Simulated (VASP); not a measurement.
# FeP₂: DFT+U ground state, by Hubbard U and LDAUTYPE

FeP₂, Pnnm (no. 58), 6 atoms in the cell.

| Hubbard U (eV) | LDAUTYPE | Hund's J (eV) | Form of DFT+U | Gap (eV) | Largest site moment (muB) | Time (s) |
|---|---|---|---|---|---|---|
| Fe shell d, U 5.7 | 1 | 0.7 | Liechtenstein, U + J and J | 0.00 | 1.81 | 51 |
| Fe shell d, U 5 | 1 | – | Liechtenstein, J = 0 | 0.00 | 1.84 | 43 |
| Fe shell d, U 5.7 | 2 | 0.7 | Dudarev, U + J and J | 0.00 | 1.84 | 48 |
| Fe shell d, U 5 | 2 | – | Dudarev, U alone | 0.00 | 1.84 | 48 |
| Fe shell d, U 5 | 2 | – | Dudarev, U alone, symmetry off and atoms nudged | 0.00 | 1.84 | 76 |
| Fe shell d, U 5.7 | 4 | 0.7 | type 4, U + J and J | 0.00 | 1.46 | 46 |
| – | – | – | none | 0.38 | 0.00 | 41 |

Limits: The cell is the same for all forms and was relaxed for none; total energies under different U or different forms can't be compared; magnetic orders weren't compared, so this needn't be the magnetic ground state.

## Input of the first row

INCAR:
```
SYSTEM = FeP2
ALGO     = Normal         ! electronic algorithm
AMIX     = 0.2          
AMIX_MAG = 0.8          
BMIX     = 1E-4         
BMIX_MAG = 1E-4         
EDIFF    = 1E-6           ! SCF threshold, eV
ENCUT    = 520            ! plane-wave cutoff, eV
GGA      = PS             ! functional
ISIF     = 2              ! what is computed and relaxed
ISMEAR   = 0              ! smearing method
ISPIN    = 2              ! spin polarisation
LASPH    = .TRUE.         ! aspherical terms in the spheres
LCHARG   = .FALSE.        ! write CHGCAR
LDAU     = .TRUE.         ! DFT+U
LDAUJ    = 0.7 0        
LDAUL    = 2 -1           ! shell
LDAUPRINT= 1            
LDAUTYPE = 1            
LDAUU    = 5.7 0          ! U, eV
LMAXMIX  = 4              ! l up to which the mixer works
LORBIT   = 11             ! projections on sites
LREAL    = .FALSE.        ! projectors in reciprocal space
LWAVE    = .FALSE.        ! write WAVECAR
MAGMOM   = 4 -4 0 0 0 0   ! initial moments
NELM     = 200            ! most SCF steps
PREC     = Accurate       ! precision mode
SIGMA    = 0.05           ! smearing width, eV
```

KPOINTS:
```
k-points
0
Gamma
  5 4 8
```

POSCAR:
```
FeP2
1.0
    4.9182237300      0.0000000000      0.0000000000
    0.0000000000      5.6270302300      0.0000000000
    0.0000000000      0.0000000000      2.7153652800
Fe P
2 4
Direct
    0.0000000000      0.0000000000      0.0000000000
    0.5000000000      0.5000000000      0.5000000000
    0.8290004600      0.6305996500      0.0000000000
    0.1709995400      0.3694003500      0.0000000000
    0.6709995400      0.1305996500      0.5000000000
    0.3290004600      0.8694003500      0.5000000000
```

Commands:
```
cat potpaw_PBE.64/Fe/POTCAR potpaw_PBE.64/P/POTCAR > POTCAR
mpirun -np 4 vasp_std > vasp.out
```

VASP 6.6.1 took 51 s on 4 cores (Intel Xeon 6975P-C (Granite Rapids)), a shared host.
